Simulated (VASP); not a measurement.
# TlS (I4/mcm) in VASP: single point with r2SCAN

Aim: the single point of TlS with r2SCAN.

Program: VASP 6.6.1. These are calculated values, not measurements. Logs are shortened: lines on timing, memory, paths and dates and some standing lists are left out, and cuts for length are marked.

**1. The cell of the first run**

It takes space group I4/mcm (No. 140, tetragonal). Conventional cell: a = 7.871 Å, b = 7.871 Å, c = 6.903 Å, α = 90.00°, β = 90.00°, γ = 90.00°. Tl (site symmetry -42m) has 4 S at 2.58 Å and 2 Tl at 3.45 Å within 3.5 Å. Tl (site symmetry 422) has 8 S at 3.39 Å and 6 Tl at 3.45 to 3.94 Å within 4.5 Å. S (site symmetry m2m) has 6 Tl at 2.58 to 3.39 Å within 3.4 Å.

**2. Single point, r2SCAN**

POSCAR reads:

```
TlS
1.0
   -3.9356882500      3.9356882500      3.4516487700
    3.9356882500     -3.9356882500      3.4516487700
    3.9356882500      3.9356882500     -3.4516487700
Tl S
4 4
Direct
    0.7500000000      0.2500000000      0.5000000000
    0.2500000000      0.7500000000      0.5000000000
    0.2500000000      0.2500000000      0.0000000000
    0.7500000000      0.7500000000      0.0000000000
    0.6716785225      0.1716785225      0.8433570450
    0.1716785225      0.3283214775      0.5000000000
    0.3283214775      0.8283214775      0.1566429550
    0.8283214775      0.6716785225      0.5000000000
```

INCAR.step1 reads:

```
SYSTEM = TlS
PREC     = Accurate       ! precision mode
ENCUT    = 520            ! plane-wave cutoff, eV
ISMEAR   = -1             ! smearing method
SIGMA    = 0.02           ! smearing width, eV
LREAL    = .FALSE.        ! projectors in reciprocal space
LASPH    = .TRUE.         ! aspherical terms in the spheres
NELM     = 80             ! most SCF steps
NBANDS   = 48             ! bands
GGA      = PE             ! functional
ALGO     = Normal         ! electronic algorithm
EDIFF    = 1E-4           ! SCF threshold, eV
LWAVE    = .TRUE.         ! write WAVECAR
LCHARG   = .FALSE.        ! write CHGCAR
```

INCAR.step2 reads:

```
SYSTEM = TlS
PREC     = Accurate       ! precision mode
ENCUT    = 520            ! plane-wave cutoff, eV
EDIFF    = 1E-6           ! SCF threshold, eV
ISMEAR   = -1             ! smearing method
SIGMA    = 0.02           ! smearing width, eV
LREAL    = .FALSE.        ! projectors in reciprocal space
LASPH    = .TRUE.         ! aspherical terms in the spheres
NELM     = 80             ! most SCF steps
ALGO     = Normal         ! electronic algorithm
ISIF     = 2              ! what is computed and relaxed
LWAVE    = .FALSE.        ! write WAVECAR
LCHARG   = .FALSE.        ! write CHGCAR
METAGGA  = R2SCAN         ! meta-GGA
LMIXTAU  = .TRUE.       
NBANDS   = 48             ! bands
ISTART   = 1
```

KPOINTS reads:

```
Automatic mesh
0
G
  6 6 6
  0 0 0
```

Potentials or basis: VASP PAW PBE potentials, release 64 (Tl_d, S).

Command:

```bash
> cat potpaw_PBE.64/Tl_d/POTCAR potpaw_PBE.64/S/POTCAR > POTCAR
> cp INCAR.step1 INCAR
> mpirun -np 1 vasp_std > vasp.out
> cp INCAR.step2 INCAR
> mpirun -np 1 vasp_std > vasp.out
```

OUTCAR:

```text
SYSTEM = TlS
   PREC = Accurate
   ENCUT = 520
   EDIFF = 1E-6
   ISMEAR = -1
   LREAL = .FALSE.
   LASPH = .TRUE.
   NELM = 80
   ISIF = 2
   METAGGA = R2SCAN
   ISTART = 1

 ion  position               nearest neighbor table
   1  0.750  0.250  0.500-   5 2.58   7 2.58   6 2.58   8 2.58   2 3.45   2 3.45   4 3.94   4 3.94
                             3 3.94   3 3.94
   2  0.250  0.750  0.500-   7 2.58   5 2.58   6 2.58   8 2.58   1 3.45   1 3.45   4 3.94   3 3.94
                             4 3.94   3 3.94
   3  0.250  0.250  0.000-   7 3.39   5 3.39   6 3.39   6 3.39   8 3.39   8 3.39   7 3.39   5 3.39
                             4 3.45   4 3.45   2 3.94   1 3.94   1 3.94   2 3.94
   4  0.750  0.750  0.000-   7 3.39   5 3.39   8 3.39   8 3.39   6 3.39   6 3.39   5 3.39   7 3.39
                             3 3.45   3 3.45   1 3.94   2 3.94   1 3.94   2 3.94
   5  0.672  0.172  0.843-   1 2.58   2 2.58   3 3.39   4 3.39   3 3.39   4 3.39
   6  0.172  0.328  0.500-   1 2.58   2 2.58   4 3.39   3 3.39   3 3.39   4 3.39
   7  0.328  0.828  0.157-   2 2.58   1 2.58   3 3.39   4 3.39   3 3.39   4 3.39
   8  0.828  0.672  0.500-   1 2.58   2 2.58   3 3.39   4 3.39   4 3.39   3 3.39

  LATTYP: Found a body centered tetragonal cell.
 ALAT       =     7.8713765000
 C/A-ratio  =     0.8770127487

  Lattice vectors:

 A1 = (  -3.9356882500,   3.9356882500,   3.4516487700)
 A2 = (   3.9356882500,  -3.9356882500,   3.4516487700)
 A3 = (   3.9356882500,   3.9356882500,  -3.4516487700)

Analysis of symmetry for initial positions (statically):
=====================================================================
 Subroutine PRICEL returns:
 Original cell was already a primitive cell.

 Routine SETGRP: Setting up the symmetry group for a
 body centered tetragonal supercell.

 Subroutine GETGRP returns: Found 16 space group operations
 (whereof  8 operations were pure point group operations)
 out of a pool of 16 trial point group operations.

The static configuration has the point symmetry C_4h.
 The point group associated with its full space group is D_4h.

Analysis of symmetry for dynamics (positions and initial velocities):
=====================================================================
 Subroutine PRICEL returns:
 Original cell was already a primitive cell.

 Routine SETGRP: Setting up the symmetry group for a
 body centered tetragonal supercell.

 Subroutine GETGRP returns: Found 16 space group operations
 (whereof  8 operations were pure point group operations)
 out of a pool of 16 trial point group operations.

The dynamic configuration has the point symmetry C_4h.
 The point group associated with its full space group is D_4h.

 Subroutine INISYM returns: Found 16 space group operations
 (whereof  8 operations are pure point group operations),
 and found     1 'primitive' translations

----------------------------------------------------------------------------------------

                                     Primitive cell

  volume of cell :     213.8592

  direct lattice vectors                    reciprocal lattice vectors
    -3.935688250  3.935688250  3.451648770     0.000000000  0.127042583  0.144858308
     3.935688250 -3.935688250  3.451648770     0.127042583  0.000000000  0.144858308
     3.935688250  3.935688250 -3.451648770     0.127042583  0.127042583  0.000000000

  length of vectors
     6.549287231  6.549287231  6.549287231     0.192675238  0.192675238  0.179665343

  position of ions in fractional coordinates (direct lattice)
     0.750000000  0.250000000  0.500000000
     0.250000000  0.750000000  0.500000000
     0.250000000  0.250000000  0.000000000
     0.750000000  0.750000000  0.000000000
     0.671678523  0.171678523  0.843357045
     0.171678523  0.328321477  0.500000000
     0.328321477  0.828321477  0.156642955
     0.828321477  0.671678523  0.500000000

  ion indices of the primitive-cell ions
   primitive index   ion index
                 1           1
                 2           2
                 3           3
                 4           4
                 5           5
                 6           6
                 7           7
                 8           8

----------------------------------------------------------------------------------------

 KPOINTS: Automatic mesh

Automatic generation of k-mesh.
 Grid dimensions read from file:
 generate k-points for:    6    6    6

 Generating k-lattice:

  Cartesian coordinates                     Fractional coordinates (reciprocal lattice)
     0.000000000  0.021173764  0.024143051     0.166666667  0.000000000  0.000000000
     0.021173764  0.000000000  0.024143051     0.000000000  0.166666667  0.000000000
     0.021173764  0.021173764  0.000000000     0.000000000  0.000000000  0.166666667

  Length of vectors
     0.032112540  0.032112540  0.029944224

  Shift w.r.t. Gamma in fractional coordinates (k-lattice)
     0.000000000  0.000000000  0.000000000

 Subroutine IBZKPT returns following result:
 ===========================================

 Found     30 irreducible k-points:

 Following reciprocal coordinates:
            Coordinates               Weight
  0.000000  0.000000  0.000000      1.000000
  0.166667  0.000000  0.000000      8.000000
  0.333333  0.000000  0.000000      8.000000
  0.500000  0.000000  0.000000      4.000000
  0.166667  0.166667  0.000000      8.000000
  0.333333  0.166667  0.000000     16.000000
[... 16 lines left out ...]
 -0.333333 -0.333333  0.166667      8.000000
 -0.166667 -0.333333  0.166667      8.000000
 [... further k-points ...]
   k-points           NKPTS =     30   k-points in BZ     NKDIM =     30   number of bands    NBANDS=     48
   number of dos      NEDOS =    301   number of ions     NIONS =      8
   total plane-waves  NPLWV = 125000
   dimension x,y,z NGX =    50 NGY =   50 NGZ =   50
   dimension x,y,z NGXF=   100 NGYF=  100 NGZF=  100
   ions per type =               4   4
   NGX,Y,Z   is equivalent  to a cutoff of  12.69, 12.69, 12.69 a.u.
   NGXF,Y,Z  is equivalent  to a cutoff of  25.38, 25.38, 25.38 a.u.
 SYSTEM =  TlS
   PREC   = accura    normal or accurate (medium, high low for compatibility)
   ISTART =      1    job   : 0-new  1-cont  2-samecut
   ICHARG =      0    charge: 1-file 2-atom 10-const
   ISPIN  =      1    spin polarized calculation?
   LNONCOLLINEAR =      F non collinear calculations
   LSORBIT =      F    spin-orbit coupling
   LASPH  =      T    aspherical Exc in radial PAW
   ENCUT  =  520.0 eV  38.22 Ry    6.18 a.u.  12.18 12.18 12.18*2*pi/ulx,y,z
   NELM   =     80;   NELMIN=  2; NELMDL=  0     # of ELM steps
   EDIFF  = 0.1E-05   stopping-criterion for ELM
   LREAL  =      F    real-space projection
   EDIFFG = 0.1E-04   stopping-criterion for IOM
   NSW    =      0    number of steps for IOM
   IBRION =     -1    ionic relax: 0-MD 1-quasi-New 2-CG
   NFREE  =      0    steps in history (QN), initial steepest desc. (CG)
   ISIF   =      2    stress and relaxation
   ISYM   =      2    0-nonsym 1-usesym 2-fastsym
   POTIM  = 0.5000    time-step for ionic-motion
   TEBEG  =    0.0;   TEEND  =   0.0 temperature during run
   PSTRESS=    0.0 pullay stress
   NELECT =      76.0000    total number of electrons
   NUPDOWN=      -1.0000    fix difference up-down
   EMIN   =  10.00;   EMAX   =-10.00  energy-range for DOS
   EFERMI =   0.00;   METHOD = LEGACY
   ISMEAR =    -1;   SIGMA  =   0.02  broadening in eV -4-tet -1-fermi 0-gaus
   EFERMI_NEDOS =   21; number of points for ismear=-14 and -15
   IALGO  =     38    algorithm
   IMIX   =      4    mixing-type and parameters
     AMIX     =   0.40;   BMIX     =  1.00
     AMIX_MAG =   1.60;   BMIX_MAG =  1.00
  volume/ion in A,a.u.               =      26.73       180.40
  Fermi-wavevector in a.u.,A,eV,Ry     =   1.159587  2.191302 18.294968  1.344642
  Thomas-Fermi vector in A             =   2.296178
   LORBIT       =      0    0 simple, 1 ext, 2 COOP (PROOUT), +10 PAW based schemes
   METAGGA = R2SCAN    functional components
   LHFCALC =     F    Hartree Fock is set to
   AEXX    =    0.0000 exact exchange contribution
   IVDW    =     0    specifies the selected vdW correction
   LEPSILON=     F    determine dielectric tensor
   LRPA    =     F    only Hartree local field effects (RPA)
 non-spin polarized calculation
  energy-cutoff  :      520.00
  volume of cell :      213.86
 maximum number of plane-waves:      5808
 NGX is ok and might be reduce to    50
   NGX = 25   NGY = 25   NGZ = 25

 number of electron      76.0000007 magnetization

 Free energy of the ion-electron system (eV)
  ---------------------------------------------------
  ext. energy  EPLUGINS =         0.00000000
  ---------------------------------------------------
  free energy    TOTEN  =      -247.31348910 eV

  energy without entropy =     -247.31348910  energy(sigma->0) =     -247.31348910

 E-fermi :   4.5410     XC(G=0):  -9.9183

 val. band max:        4.1271553374   @ k =   0.5000   0.5000   0.5000
 cond. band min:       5.0364732174   @ k =   0.3333   0.3333   0.1667
 fundamental gap:      0.9093178800
 Fermi energy:         4.5409972605

 k-point     1 :       0.0000    0.0000    0.0000
  band No.  band energies     occupation
      1      -9.5680      2.00000
      2      -9.1665      2.00000
      3      -9.1665      2.00000
      4      -9.0206      2.00000
      5      -7.6789      2.00000
      6      -7.5558      2.00000
[... 40 lines left out ...]
     47       9.6667      0.00000
     48      11.1903      0.00000

 k-point     2 :       0.1667    0.0000    0.0000
  band No.  band energies     occupation
      1      -9.5025      2.00000
      2      -9.1649      2.00000
      3      -9.1595      2.00000
      4      -9.0177      2.00000
      5      -7.6543      2.00000
      6      -7.5321      2.00000
[... 1114 lines left out ...]
 k-point    24 :      -0.1667   -0.3333    0.1667
  band No.  band energies     occupation
      1      -9.2286      2.00000
      2      -9.1675      2.00000
      3      -9.1549      2.00000
      4      -9.0494      2.00000
      5      -7.6092      2.00000
      6      -7.6091      2.00000
[... 40 lines left out ...]
     47       9.7277      0.00000
     48       9.7909      0.00000

 [... further k-points ...]

------------------------ aborting loop because EDIFF is reached ----------------------------------------

  FORCE on cell =-STRESS in cart. coord.  units (eV):
  Direction    XX          YY          ZZ          XY          YZ          ZX
  --------------------------------------------------------------------------------------
  -------------------------------------------------------------------------------------
  Total       -0.0731441     -0.0731441     -0.1637546      0.0000000      0.0000000      0.0000000
  in kB       -0.5479764     -0.5479764     -1.2268063      0.0000000      0.0000000      0.0000000
  external PRESSURE =      -0.7742530 kB  Pullay stress =       0.0000000 kB

 VOLUME and BASIS-vectors are now :
 -----------------------------------------------------------------------------
  energy-cutoff  :      520.00
  volume of cell :      213.86
      direct lattice vectors                 reciprocal lattice vectors
    -3.935688250  3.935688250  3.451648770     0.000000000  0.127042583  0.144858308
     3.935688250 -3.935688250  3.451648770     0.127042583  0.000000000  0.144858308
     3.935688250  3.935688250 -3.451648770     0.127042583  0.127042583  0.000000000

 POSITION                                       TOTAL-FORCE (eV/Angst)
 -----------------------------------------------------------------------------------
      0.00000      3.93569      1.72582        -0.000000      0.000000     -0.000000
      3.93569      0.00000      1.72582         0.000000      0.000000     -0.000000
      0.00000      0.00000      1.72582        -0.000000     -0.000000     -0.000000
      0.00000      0.00000      5.17747         0.000000     -0.000000     -0.000000
      1.35135      5.28703      0.00000        -0.008609     -0.008609     -0.000000
      2.58434      1.35135      0.00000         0.008609     -0.008609      0.000000
      2.58434     -1.35135      3.45165         0.008609      0.008609      0.000000
      1.35135      2.58434      3.45165        -0.008609      0.008609     -0.000000
 -----------------------------------------------------------------------------------
    total drift:                               -0.000000      0.000000     -0.000000

  FREE ENERGIE OF THE ION-ELECTRON SYSTEM (eV)
  ---------------------------------------------------
  free  energy   TOTEN  =      -247.3134891037 eV

  energy  without entropy=     -247.3134891037  energy(sigma->0) =     -247.31348910
```

Wall time 12 min (1 thread of Intel Xeon Platinum 8488C (Sapphire Rapids), shared host); peak memory 0.51 GiB.

Results:

| Item | Value |
| --- | --- |
| Free energy | -247.3135 eV |
| Pressure | -0.1 GPa |
| Largest force | 0.012 eV/Å |
| Band gap on the k mesh | 0.91 eV (least direct gap 1.33 eV) |

Forces on the atoms (eV/Å):
```
Tl   0.000  0.000  0.000
Tl   0.000  0.000  0.000
Tl   0.000  0.000  0.000
Tl   0.000  0.000  0.000
S   -0.009 -0.009  0.000
S    0.009 -0.009  0.000
S    0.009  0.009  0.000
S   -0.009  0.009  0.000
```

Levels at points of the mesh, in eV from the valence-band top:
```
           k point  band 35  band 36  band 37  band 38  band 39  band 40  band 41  band 42
(0.00, 0.00, 0.00)    -1.45    -1.15    -1.15    -1.08     1.56     2.04     3.37     4.62
(0.50, 0.00, 0.00)    -1.42    -1.42    -1.11    -1.11     1.56     1.56     3.71     3.71
(0.50, 0.50, 0.00)    -1.63    -1.44    -1.14    -0.70     1.41     1.62     2.19     3.53
(0.50, 0.50, 0.50)    -1.56    -1.56    -1.13     0.00     1.33     1.95     2.64     3.06
```

Caveat: the PAW data sets were made with another functional, which shifts forces and pressure a little; spin-orbit coupling is left out, which moves the levels of the heavy elements.
